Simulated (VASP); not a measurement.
# YBRh3 (Pm-3m) in VASP: further runs

Runs on YBRh3. Level: PBEsol. Tasks: single point.

Everything below comes from runs of VASP 6.6.1. Logs are shortened: lines on timing, memory, paths and dates and some standing lists are left out, and cuts for length are marked.

### 1 The cell of the first run

The structure is cubic, space group Pm-3m (No. 221). Conventional cell: a = 4.191 Å, b = 4.191 Å, c = 4.191 Å, α = 90.00°, β = 90.00°, γ = 90.00°. Within 3.9 Å of Y (site symmetry m-3m) lie 12 Rh at 2.96 Å and 8 B at 3.63 Å. Within 2.8 Å of B (site symmetry m-3m) lie 6 Rh at 2.10 Å. Within 2.8 Å of Rh (site symmetry 4/mmm) lie 2 B at 2.10 Å.

### 2 Single point, PBEsol (14.72 Å³/atom)

Input file INCAR:

```
SYSTEM = YBRh3
  PREC = Accurate
  ENCUT = 520
  EDIFF = 1E-7
  ISMEAR = 0
  SIGMA = 0.1
  LREAL = .False.
  LASPH = .True.
  NELM = 100
  ALGO = Normal
  ISIF = 2
  LWAVE = .False.
  LCHARG = .True.
  GGA = PS
  LELF = .True.
  LVHAR = .True.
  NBANDS = 38
```

Input file KPOINTS:

```
regular mesh
0
Gamma
  8 8 8
  0 0 0
```

Input file POSCAR:

```
YBRh3
1.0
    4.1907526863      0.0000000000      0.0000000000
    0.0000000000      4.1907526863      0.0000000000
    0.0000000000      0.0000000000      4.1907526863
Y B Rh
1 1 3
Direct
    0.0000000000      0.0000000000      0.0000000000
    0.5000000000      0.5000000000      0.5000000000
    0.0000000000      0.5000000000      0.5000000000
    0.5000000000      0.0000000000      0.5000000000
    0.5000000000      0.5000000000      0.0000000000
```

Potentials or basis: VASP PAW PBE potentials, release 64 (Y_sv, B, Rh_pv).

The run is started by

```bash
$ cat potpaw_PBE.64/Y_sv/POTCAR potpaw_PBE.64/B/POTCAR potpaw_PBE.64/Rh_pv/POTCAR > POTCAR
$ mpirun -np 1 vasp_std > vasp.out
```

OUTCAR:

```text
SYSTEM = YBRh3
   PREC = Accurate
   ENCUT = 520
   EDIFF = 1E-7
   ISMEAR = 0
   LREAL = .False.
   LASPH = .True.
   NELM = 100
   ISIF = 2
   GGA = PS

 ion  position               nearest neighbor table
   1  0.000  0.000  0.000-   3 2.96   4 2.96   5 2.96   3 2.96   4 2.96   3 2.96   5 2.96   3 2.96
                             4 2.96   5 2.96   4 2.96   5 2.96
   2  0.500  0.500  0.500-   3 2.10   4 2.10   5 2.10   5 2.10   4 2.10   3 2.10
   3  0.000  0.500  0.500-   2 2.10   2 2.10   4 2.96   5 2.96   1 2.96   5 2.96   1 2.96   4 2.96
                             1 2.96   1 2.96   4 2.96   5 2.96   5 2.96   4 2.96
   4  0.500  0.000  0.500-   2 2.10   2 2.10   3 2.96   5 2.96   1 2.96   5 2.96   1 2.96   3 2.96
                             5 2.96   5 2.96   1 2.96   3 2.96   1 2.96   3 2.96
   5  0.500  0.500  0.000-   2 2.10   2 2.10   3 2.96   4 2.96   1 2.96   3 2.96   4 2.96   1 2.96
                             4 2.96   4 2.96   1 2.96   3 2.96   3 2.96   1 2.96

  LATTYP: Found a simple cubic cell.
 ALAT       =     4.1907526863

  Lattice vectors:

 A1 = (   4.1907526863,   0.0000000000,   0.0000000000)
 A2 = (   0.0000000000,   4.1907526863,   0.0000000000)
 A3 = (   0.0000000000,   0.0000000000,   4.1907526863)

Analysis of symmetry for initial positions (statically):
=====================================================================
 Subroutine PRICEL returns:
 Original cell was already a primitive cell.

 Routine SETGRP: Setting up the symmetry group for a
 simple cubic supercell.

 Subroutine GETGRP returns: Found 48 space group operations
 (whereof 48 operations were pure point group operations)
 out of a pool of 48 trial point group operations.

The static configuration has the point symmetry O_h .

Analysis of symmetry for dynamics (positions and initial velocities):
=====================================================================
 Subroutine PRICEL returns:
 Original cell was already a primitive cell.

 Routine SETGRP: Setting up the symmetry group for a
 simple cubic supercell.

 Subroutine GETGRP returns: Found 48 space group operations
 (whereof 48 operations were pure point group operations)
 out of a pool of 48 trial point group operations.

The dynamic configuration has the point symmetry O_h .

 Subroutine INISYM returns: Found 48 space group operations
 (whereof 48 operations are pure point group operations),
 and found     1 'primitive' translations

----------------------------------------------------------------------------------------

[... 102 lines left out ...]
   IBRION =     -1    ionic relax: 0-MD 1-quasi-New 2-CG
   NFREE  =      0    steps in history (QN), initial steepest desc. (CG)
   ISIF   =      2    stress and relaxation
   ISYM   =      2    0-nonsym 1-usesym 2-fastsym
   POTIM  = 0.5000    time-step for ionic-motion
   TEBEG  =    0.0;   TEEND  =   0.0 temperature during run
   PSTRESS=    0.0 pullay stress
   NELECT =      59.0000    total number of electrons
   NUPDOWN=      -1.0000    fix difference up-down
   EMIN   =  10.00;   EMAX   =-10.00  energy-range for DOS
   EFERMI =   0.00;   METHOD = LEGACY
   ISMEAR =     0;   SIGMA  =   0.10  broadening in eV -4-tet -1-fermi 0-gaus
   EFERMI_NEDOS =   21; number of points for ismear=-14 and -15
   IALGO  =     38    algorithm
   IMIX   =      4    mixing-type and parameters
     AMIX     =   0.40;   BMIX     =  1.00
     AMIX_MAG =   1.60;   BMIX_MAG =  1.00
  volume/ion in A,a.u.               =      14.72        99.34
  Fermi-wavevector in a.u.,A,eV,Ry     =   1.520781  2.873860 31.467230  2.312776
  Thomas-Fermi vector in A             =   2.629586
   LORBIT       =      0    0 simple, 1 ext, 2 COOP (PROOUT), +10 PAW based schemes
   GGA     = PS    functional components
   LHFCALC =     F    Hartree Fock is set to
   AEXX    =    0.0000 exact exchange contribution
   IVDW    =     0    specifies the selected vdW correction
   LEPSILON=     F    determine dielectric tensor
   LRPA    =     F    only Hartree local field effects (RPA)
 non-spin polarized calculation
 Gauss-broadening in eV      SIGMA  =   0.10
  energy-cutoff  :      520.00
  volume of cell :       73.60
 maximum number of plane-waves:      2000
 NGX is ok and might be reduce to    32
   NGX = 15   NGY = 15   NGZ = 15

 number of electron      58.9999977 magnetization

 Free energy of the ion-electron system (eV)
  ---------------------------------------------------
  ext. energy  EPLUGINS =         0.00000000
  ---------------------------------------------------
  free energy    TOTEN  =       -42.14837241 eV

  energy without entropy =      -42.12780065  energy(sigma->0) =      -42.13808653

 E-fermi :   8.1128     XC(G=0): -12.7640

 val. band max:        8.0977506449   @ k =   0.3750   0.1250   0.1250
 cond. band min:       8.1145795696   @ k =   0.5000   0.1250   0.0000
 fundamental gap:      0.0168289247
 Fermi energy:         8.1128212104

 k-point     1 :       0.0000    0.0000    0.0000
  band No.  band energies     occupation
      1     -38.2143      2.00000
      2     -38.2143      2.00000
      3     -38.2143      2.00000
      4     -37.7207      2.00000
      5     -37.7207      2.00000
      6     -37.7207      2.00000
[... 973 lines left out ...]
     37      13.5104      0.00000
     38      14.3718      0.00000

 [... further k-points ...]

------------------------ aborting loop because EDIFF is reached ----------------------------------------

  FORCE on cell =-STRESS in cart. coord.  units (eV):
  Direction    XX          YY          ZZ          XY          YZ          ZX
  --------------------------------------------------------------------------------------
  -------------------------------------------------------------------------------------
  Total       -2.5917739     -2.5917739     -2.5917739     -0.0000000      0.0000000     -0.0000000
  in kB      -56.4198083    -56.4198083    -56.4198083     -0.0000000      0.0000000     -0.0000000
  external PRESSURE =     -56.4198083 kB  Pullay stress =       0.0000000 kB

 VOLUME and BASIS-vectors are now :
 -----------------------------------------------------------------------------
  energy-cutoff  :      520.00
  volume of cell :       73.60
      direct lattice vectors                 reciprocal lattice vectors
     4.190752686  0.000000000  0.000000000     0.238620619  0.000000000  0.000000000
     0.000000000  4.190752686  0.000000000     0.000000000  0.238620619  0.000000000
     0.000000000  0.000000000  4.190752686     0.000000000  0.000000000  0.238620619

 POSITION                                       TOTAL-FORCE (eV/Angst)
 -----------------------------------------------------------------------------------
      0.00000      0.00000      0.00000         0.000000      0.000000      0.000000
      2.09538      2.09538      2.09538         0.000000      0.000000      0.000000
      0.00000      2.09538      2.09538         0.000000      0.000000      0.000000
      2.09538      0.00000      2.09538         0.000000      0.000000      0.000000
      2.09538      2.09538      0.00000         0.000000      0.000000      0.000000
 -----------------------------------------------------------------------------------
    total drift:                                0.000000     -0.000000     -0.000000

  FREE ENERGIE OF THE ION-ELECTRON SYSTEM (eV)
  ---------------------------------------------------
  free  energy   TOTEN  =       -42.1483724145 eV

  energy  without entropy=      -42.1278006483  energy(sigma->0) =      -42.13808653
```

stdout:

```text
POSCAR found type information on POSCAR Y B Rh
 POSCAR found :  3 types and       5 ions
 scaLAPACK will be used
 -----------------------------------------------------------------------------
|                                                                             |
|                                                                             |
|     You enforced a specific xc type in the INCAR file but a different       |
|     I HOPE YOU KNOW WHAT YOU ARE DOING!                                     |
|                                                                             |
 -----------------------------------------------------------------------------

 LDA part: xc-table for (Slater+PW92), standard interpolation
 POSCAR, INCAR and KPOINTS ok, starting setup
 FFT: planning ... GRIDC
 FFT: planning ... GRID_SOFT
 FFT: planning ... GRID
 WAVECAR not read
 entering main loop
```

Run time: 50 s. Hardware: 1 thread of Intel Xeon 6975P-C (Granite Rapids), shared host; peak memory 0.23 GiB.

Results:

```yaml
Free_energy: -42.1484 eV
Pressure: -5.6 GPa
Band_gap_on_the_k_mesh: zero (an odd number of electrons rules out a gap without spin polarisation)
```

Caveat: the cell stands under tension; the PAW data sets were made with another functional, which shifts forces and pressure a little.

(Part 1 of 3 ends here.)
